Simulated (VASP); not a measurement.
# Rb2NiO2 (I4/mmm) in VASP: single point with PBEsol+U

Aim: the single point of Rb2NiO2 with PBEsol+U.

Everything below comes from runs of VASP 6.6.1. Logs are shortened: lines on timing, memory, paths and dates and some standing lists are left out, and cuts for length are marked.

## (1) The cell of the first run

Symmetry: I4/mmm, No. 139, tetragonal system. The conventional cell has a = 4.166 Å, b = 4.166 Å, c = 13.146 Å, α = 90.00°, β = 90.00°, γ = 90.00°. Within 3.9 Å of Rb (site symmetry 4mm) lie 5 O at 2.86 to 2.97 Å and 4 Ni at 3.58 Å and 4 Rb at 3.86 Å. Ni (site symmetry 4/mmm) has 2 O at 1.67 Å within 2.2 Å. O (site symmetry 4mm) has 1 Ni at 1.67 Å within 2.2 Å.

## (2) Single point, PBEsol+U, collinear spin, ferromagnetic start

INCAR

```
ALGO     = Normal         # electronic algorithm
EDIFF    = 1E-7           # SCF threshold, eV
ENCUT    = 520            # plane-wave cutoff, eV
GGA      = PS             # functional
ISIF     = 2              # what is computed and relaxed
ISMEAR   = 0              # smearing method
ISPIN    = 2              # spin polarisation
LASPH    = T              # aspherical terms in the spheres
LCHARG   = T              # write CHGCAR
LDAU     = T              # DFT+U
LDAUJ    = 0 0.9 0      
LDAUL    = -1 2 -1        # shell
LDAUPRINT= 1            
LDAUTYPE = 1            
LDAUU    = 0 5 0          # U, eV
LELF     = T              # ELF
LMAXMIX  = 4              # l up to which the mixer works
LORBIT   = 11             # projections on sites
LREAL    = F              # projectors in reciprocal space
LVHAR    = T            
LWAVE    = F              # write WAVECAR
MAGMOM   = 0 0 2 0 0      # initial moments
NBANDS   = 32             # bands
NELM     = 150            # most SCF steps
PREC     = Accurate       # precision mode
SIGMA    = 0.05           # smearing width, eV
```

KPOINTS

```
k-points
0
Gamma
  6 6 6
```

POSCAR

```
Rb2NiO2
1.0
   -2.0830001900      2.0830001900      6.5730005800
    2.0830001900     -2.0830001900      6.5730005800
    2.0830001900      2.0830001900     -6.5730005800
Rb Ni O
2 1 2
Direct
    0.3451000000      0.3451000000      0.0000000000
    0.6549000000      0.6549000000      0.0000000000
    0.0000000000      0.0000000000      0.0000000000
    0.1273000000      0.1273000000      0.0000000000
    0.8727000000      0.8727000000      0.0000000000
```

Potentials or basis: VASP PAW PBE potentials, release 64 (Rb_sv, Ni, O).

On the command line:

```
> cat potpaw_PBE.64/Rb_sv/POTCAR potpaw_PBE.64/Ni/POTCAR potpaw_PBE.64/O/POTCAR > POTCAR
> mpirun -np 1 vasp_std > vasp.out
```

OUTCAR:

```text
EDIFF = 1E-7
   ENCUT = 520
   GGA = PS
   ISIF = 2
   ISMEAR = 0
   ISPIN = 2
   LASPH = T
   LORBIT = 11
   LREAL = F
   NELM = 150
   PREC = Accurate

 ion  position               nearest neighbor table
   1  0.345  0.345  0.000-   4 2.86   5 2.97   5 2.97   5 2.97   5 2.97   3 3.58   3 3.58   3 3.58
                             3 3.58   2 3.86   2 3.86   2 3.86   2 3.86   2 4.07
   2  0.655  0.655  0.000-   5 2.86   4 2.97   4 2.97   4 2.97   4 2.97   3 3.58   3 3.58   3 3.58
                             3 3.58   1 3.86   1 3.86   1 3.86   1 3.86   1 4.07
   3  0.000  0.000  0.000-   4 1.67   5 1.67   1 3.58   2 3.58   2 3.58   2 3.58   1 3.58   1 3.58
                             2 3.58   1 3.58
   4  0.127  0.127  0.000-   3 1.67   1 2.86   2 2.97   2 2.97   2 2.97   2 2.97
   5  0.873  0.873  0.000-   3 1.67   2 2.86   1 2.97   1 2.97   1 2.97   1 2.97

  LATTYP: Found a body centered tetragonal cell.
 ALAT       =     4.1660003800
 C/A-ratio  =     3.1555448778

  Lattice vectors:

 A1 = (  -2.0830001900,   2.0830001900,   6.5730005800)
 A2 = (   2.0830001900,  -2.0830001900,   6.5730005800)
 A3 = (   2.0830001900,   2.0830001900,  -6.5730005800)

Analysis of symmetry for initial positions (statically):
=====================================================================
 Subroutine PRICEL returns:
 Original cell was already a primitive cell.

 Routine SETGRP: Setting up the symmetry group for a
 body centered tetragonal supercell.

 Subroutine GETGRP returns: Found 16 space group operations
 (whereof 16 operations were pure point group operations)
 out of a pool of 16 trial point group operations.

The static configuration has the point symmetry D_4h.

Analysis of symmetry for dynamics (positions and initial velocities):
=====================================================================
 Subroutine PRICEL returns:
 Original cell was already a primitive cell.

 Routine SETGRP: Setting up the symmetry group for a
 body centered tetragonal supercell.

 Subroutine GETGRP returns: Found 16 space group operations
 (whereof 16 operations were pure point group operations)
 out of a pool of 16 trial point group operations.

The dynamic configuration has the point symmetry D_4h.

Analysis of structural, dynamic, and magnetic symmetry:
=====================================================================
 Subroutine PRICEL returns:
 Original cell was already a primitive cell.

 Routine SETGRP: Setting up the symmetry group for a
 body centered tetragonal supercell.

 Subroutine GETGRP returns: Found 16 space group operations
 (whereof 16 operations were pure point group operations)
 out of a pool of 16 trial point group operations.

The overall configuration has the point symmetry D_4h.

 Subroutine INISYM returns: Found 16 space group operations
 (whereof 16 operations are pure point group operations),
 and found     1 'primitive' translations

----------------------------------------------------------------------------------------

                                     Primitive cell

  volume of cell :     114.0781

  direct lattice vectors                    reciprocal lattice vectors
    -2.083000190  2.083000190  6.573000580     0.000000000  0.240038384  0.076068759
     2.083000190 -2.083000190  6.573000580     0.240038384  0.000000000  0.076068759
     2.083000190  2.083000190 -6.573000580     0.240038384  0.240038384  0.000000000

  length of vectors
     7.202924143  7.202924143  7.202924143     0.251803261  0.251803261  0.339465538

  position of ions in fractional coordinates (direct lattice)
     0.345100000  0.345100000  0.000000000
     0.654900000  0.654900000  0.000000000
     0.000000000  0.000000000  0.000000000
     0.127300000  0.127300000  0.000000000
     0.872700000  0.872700000  0.000000000

  ion indices of the primitive-cell ions
   primitive index   ion index
                 1           1
                 2           2
                 3           3
[... 63 lines left out ...]
   NGXF,Y,Z  is equivalent  to a cutoff of  24.93, 24.93, 24.93 a.u.
 SYSTEM =  unknown system
   PREC   = accura    normal or accurate (medium, high low for compatibility)
   ISTART =      0    job   : 0-new  1-cont  2-samecut
   ICHARG =      2    charge: 1-file 2-atom 10-const
   ISPIN  =      2    spin polarized calculation?
   LNONCOLLINEAR =      F non collinear calculations
   LSORBIT =      F    spin-orbit coupling
   LASPH  =      T    aspherical Exc in radial PAW
   ENCUT  =  520.0 eV  38.22 Ry    6.18 a.u.  13.39 13.39 13.39*2*pi/ulx,y,z
   NELM   =    150;   NELMIN=  2; NELMDL= -5     # of ELM steps
   EDIFF  = 0.1E-06   stopping-criterion for ELM
   LREAL  =      F    real-space projection
   EDIFFG = 0.1E-05   stopping-criterion for IOM
   NSW    =      0    number of steps for IOM
   IBRION =     -1    ionic relax: 0-MD 1-quasi-New 2-CG
   NFREE  =      0    steps in history (QN), initial steepest desc. (CG)
   ISIF   =      2    stress and relaxation
   ISYM   =      2    0-nonsym 1-usesym 2-fastsym
   POTIM  = 0.5000    time-step for ionic-motion
   TEBEG  =    0.0;   TEEND  =   0.0 temperature during run
   PSTRESS=    0.0 pullay stress
   NELECT =      40.0000    total number of electrons
   NUPDOWN=      -1.0000    fix difference up-down
   EMIN   =  10.00;   EMAX   =-10.00  energy-range for DOS
   EFERMI =   0.00;   METHOD = LEGACY
   ISMEAR =     0;   SIGMA  =   0.05  broadening in eV -4-tet -1-fermi 0-gaus
   EFERMI_NEDOS =   21; number of points for ismear=-14 and -15
   IALGO  =     38    algorithm
   IMIX   =      4    mixing-type and parameters
     AMIX     =   0.40;   BMIX     =  1.00
     AMIX_MAG =   1.60;   BMIX_MAG =  1.00
  volume/ion in A,a.u.               =      22.82       153.97
  Fermi-wavevector in a.u.,A,eV,Ry     =   1.154412  2.181522 18.132028  1.332666
  Thomas-Fermi vector in A             =   2.291048
   LORBIT       =     11    0 simple, 1 ext, 2 COOP (PROOUT), +10 PAW based schemes
 LDA+U is selected, type is set to LDAUTYPE =  1
   angular momentum for each species LDAUL =    -1    2   -1
   U (eV)           for each species LDAUU =   0.0  5.0  0.0
   J (eV)           for each species LDAUJ =   0.0  0.9  0.0
   GGA     = PS    functional components
   LHFCALC =     F    Hartree Fock is set to
   AEXX    =    0.0000 exact exchange contribution
   IVDW    =     0    specifies the selected vdW correction
   LEPSILON=     F    determine dielectric tensor
   LRPA    =     F    only Hartree local field effects (RPA)
 spin polarized calculation
 Gauss-broadening in eV      SIGMA  =   0.05
  energy-cutoff  :      520.00
  volume of cell :      114.08
 maximum number of plane-waves:      3087
 NGX is ok and might be reduce to    54
   NGX = 27   NGY = 27   NGZ = 27

atom =   3  type =  2  l = 2

 onsite density matrix

spin component  1

  0.9536  0.0000  0.0000  0.0000 -0.0000
  0.0000  1.0130  0.0000  0.0000  0.0000
  0.0000  0.0000  0.9408 -0.0000 -0.0000
  0.0000  0.0000 -0.0000  1.0130 -0.0000
 -0.0000  0.0000 -0.0000 -0.0000  0.9540

spin component  2

  0.9493  0.0000  0.0000 -0.0000 -0.0000
  0.0000  0.3219  0.0000  0.0000 -0.0000
  0.0000  0.0000  0.9317 -0.0000  0.0000
 -0.0000  0.0000 -0.0000  0.3219  0.0000
 -0.0000 -0.0000  0.0000  0.0000  0.9497

 occupancies and eigenvectors

  o =  0.3219  v =  0.0000  0.0000  0.0000  0.0000  0.0000  0.0000  0.9919  0.0000  0.1267 -0.0000      0.0000  0.0000  0.0000  0.0000  0.0000  0.0000  0.0000  0.0000  0.0000  0.0000
  o =  0.3219  v =  0.0000  0.0000  0.0000  0.0000  0.0000  0.0000 -0.1267  0.0000  0.9919  0.0000      0.0000  0.0000  0.0000  0.0000  0.0000  0.0000  0.0000  0.0000  0.0000  0.0000
  o =  0.9317  v =  0.0000  0.0000  0.0000  0.0000  0.0000  0.0000  0.0000  1.0000 -0.0000 -0.0000      0.0000  0.0000  0.0000  0.0000  0.0000  0.0000  0.0000  0.0000  0.0000  0.0000
  o =  0.9408  v =  0.0000  0.0000 -1.0000 -0.0000  0.0000  0.0000  0.0000  0.0000  0.0000  0.0000      0.0000  0.0000  0.0000  0.0000  0.0000  0.0000  0.0000  0.0000  0.0000  0.0000
  o =  0.9493  v =  0.0000  0.0000  0.0000  0.0000  0.0000  1.0000  0.0000  0.0000  0.0000  0.0000      0.0000  0.0000  0.0000  0.0000  0.0000  0.0000  0.0000  0.0000  0.0000  0.0000
  o =  0.9497  v =  0.0000  0.0000  0.0000  0.0000  0.0000  0.0000 -0.0000  0.0000  0.0000  1.0000      0.0000  0.0000  0.0000  0.0000  0.0000  0.0000  0.0000  0.0000  0.0000  0.0000
  o =  0.9536  v =  1.0000  0.0000  0.0000  0.0000  0.0000  0.0000  0.0000  0.0000  0.0000  0.0000      0.0000  0.0000  0.0000  0.0000  0.0000  0.0000  0.0000  0.0000  0.0000  0.0000
  o =  0.9540  v =  0.0000 -0.0000  0.0000 -0.0000  1.0000  0.0000  0.0000  0.0000  0.0000  0.0000      0.0000  0.0000  0.0000  0.0000  0.0000  0.0000  0.0000  0.0000  0.0000  0.0000
  o =  1.0130  v =  0.0000  0.1693  0.0000  0.9856  0.0000  0.0000  0.0000  0.0000  0.0000  0.0000      0.0000  0.0000  0.0000  0.0000  0.0000  0.0000  0.0000  0.0000  0.0000  0.0000
  o =  1.0130  v =  0.0000  0.9856  0.0000 -0.1693  0.0000  0.0000  0.0000  0.0000  0.0000  0.0000      0.0000  0.0000  0.0000  0.0000  0.0000  0.0000  0.0000  0.0000  0.0000  0.0000

 number of electron      40.0000006 magnetization       1.9999999

 Free energy of the ion-electron system (eV)
  ---------------------------------------------------
  ext. energy  EPLUGINS =         0.00000000
  ---------------------------------------------------
  free energy    TOTEN  =       -22.41165005 eV

  energy without entropy =      -22.41165005  energy(sigma->0) =      -22.41165005

 E-fermi :   0.2198     XC(G=0):  -8.6031

 val. band max:       -0.0520150648   @ k =   0.0000   0.0000   0.0000
 cond. band min:       2.2812797070   @ k =  -0.1667   0.3333   0.1667
 fundamental gap:      2.3332947717
 Fermi energy:         0.2198397014

 spin component 1

 k-point     1 :       0.0000    0.0000    0.0000
  band No.  band energies     occupation
      1     -25.2927      1.00000
      2     -25.1906      1.00000
      3     -16.5831      1.00000
      4     -15.8769      1.00000
      5      -9.8462      1.00000
      6      -9.3869      1.00000
[... 1673 lines left out ...]
     31       9.7545      0.00000
     32      10.2728      0.00000

 [... further k-points ...]

------------------------ aborting loop because EDIFF is reached ----------------------------------------

  FORCE on cell =-STRESS in cart. coord.  units (eV):
  Direction    XX          YY          ZZ          XY          YZ          ZX
  --------------------------------------------------------------------------------------
  -------------------------------------------------------------------------------------
  Total       -0.6842666     -0.6842666     -1.0657116      0.0000000     -0.0000000      0.0000000
  in kB       -9.6102273     -9.6102273    -14.9674556      0.0000000     -0.0000000      0.0000000
  external PRESSURE =     -11.3959701 kB  Pullay stress =       0.0000000 kB

 VOLUME and BASIS-vectors are now :
 -----------------------------------------------------------------------------
  energy-cutoff  :      520.00
  volume of cell :      114.08
      direct lattice vectors                 reciprocal lattice vectors
    -2.083000190  2.083000190  6.573000580     0.000000000  0.240038384  0.076068759
     2.083000190 -2.083000190  6.573000580     0.240038384  0.000000000  0.076068759
     2.083000190  2.083000190 -6.573000580     0.240038384  0.240038384  0.000000000

 POSITION                                       TOTAL-FORCE (eV/Angst)
 -----------------------------------------------------------------------------------
      0.00000      0.00000      4.53669         0.000000      0.000000      0.059821
      0.00000      0.00000      8.60932        -0.000000     -0.000000     -0.059821
      0.00000      0.00000      0.00000        -0.000000     -0.000000      0.000000
      0.00000      0.00000      1.67349        -0.000000     -0.000000     -0.088500
      0.00000      0.00000     11.47252         0.000000      0.000000      0.088500
 -----------------------------------------------------------------------------------
    total drift:                                0.000000      0.000000     -0.000000

  FREE ENERGIE OF THE ION-ELECTRON SYSTEM (eV)
  ---------------------------------------------------
  free  energy   TOTEN  =       -22.4116500536 eV

  energy  without entropy=      -22.4116500536  energy(sigma->0) =      -22.41165005

 total charge

# of ion       s       p       d       tot
------------------------------------------
    1        1.940   5.347   0.032   7.319
    2        1.940   5.347   0.032   7.319
    3        0.633   0.657   8.314   9.603
    4        1.562   3.377   0.000   4.939
    5        1.562   3.377   0.000   4.939
--------------------------------------------------
tot          7.636  18.105   8.378  34.120

 magnetization (x)

# of ion       s       p       d       tot
------------------------------------------
    1        0.000   0.002   0.001   0.003
    2        0.000   0.002   0.001   0.003
    3       -0.001  -0.008   1.400   1.391
    4        0.003   0.246   0.000   0.249
    5        0.003   0.246   0.000   0.249
--------------------------------------------------
tot          0.005   0.486   1.402   1.893
```

Run time: 10 min. Hardware: 1 thread of Intel Xeon Platinum 8259CL at 2.50GHz (Skylake/Cascade Lake), shared host; peak memory 0.62 GiB.

Results:

```
Free energy                                           : -22.4117 eV
Pressure                                              : -1.1 GPa
Largest force                                         : 0.088 eV/Å
Band gap on the k mesh                                : 2.33 eV (least direct gap 2.53 eV)
Net moment                                            : 2.00 μB per cell
Site moments                                          : Rb +0.00; Ni +1.39; O +0.25 μB
Valence electrons inside the program's atomic spheres : Rb 7.32; Ni 9.60; O 4.94
```

Forces in eV/Å, atoms in the order of the input:
```
Rb   0.000  0.000  0.060
Rb   0.000  0.000 -0.060
Ni   0.000  0.000  0.000
O    0.000  0.000 -0.088
O    0.000  0.000  0.088
```

Stress tensor (GPa, compression positive):
```
-0.96  0.00  0.00
 0.00 -0.96  0.00
 0.00  0.00 -1.50
```

Levels at points of the mesh, in eV from the valence-band top:
Spin up:
```csv
k point,band 17,band 18,band 19,band 20,band 21,band 22,band 23,band 24,band 25,band 26
"(0.00, 0.00, 0.00)",-1.18,-1.18,-1.09,0.00,0.00,2.98,5.39,6.49,6.58,6.85
"(0.50, 0.00, 0.00)",-1.46,-1.42,-0.93,-0.53,-0.30,4.22,5.55,6.28,6.37,8.40
"(0.50, 0.50, 0.00)",-1.38,-1.28,-0.45,-0.11,-0.07,4.21,5.05,6.06,6.19,7.48
"(0.50, 0.50, 0.50)",-1.43,-1.11,-1.11,-0.04,-0.04,4.47,4.62,5.12,6.86,6.86
```
Spin down:
```csv
k point,band 16,band 17,band 18,band 19,band 20,band 21,band 22,band 23
"(0.00, 0.00, 0.00)",-1.24,-0.90,-0.67,-0.67,2.61,2.61,3.10,5.43
"(0.50, 0.00, 0.00)",-1.36,-1.15,-0.96,-0.63,2.33,2.49,4.24,5.63
"(0.50, 0.50, 0.00)",-1.17,-0.93,-0.83,-0.14,2.52,2.60,4.21,5.08
"(0.50, 0.50, 0.50)",-1.24,-1.19,-0.59,-0.59,2.63,2.63,4.60,4.70
```

Eigenvalues of the final occupation matrices:
```tsv
site	spin	trace	eigenvalues
site 3 d	1	4.87	0.94 0.95 0.95 1.01 1.01
site 3 d	2	3.47	0.32 0.32 0.93 0.95 0.95
```

Caveat: the PAW data sets were made with another functional, which shifts forces and pressure a little; a cell with one magnetic atom can't hold antiferromagnetic order, which such compounds often take.
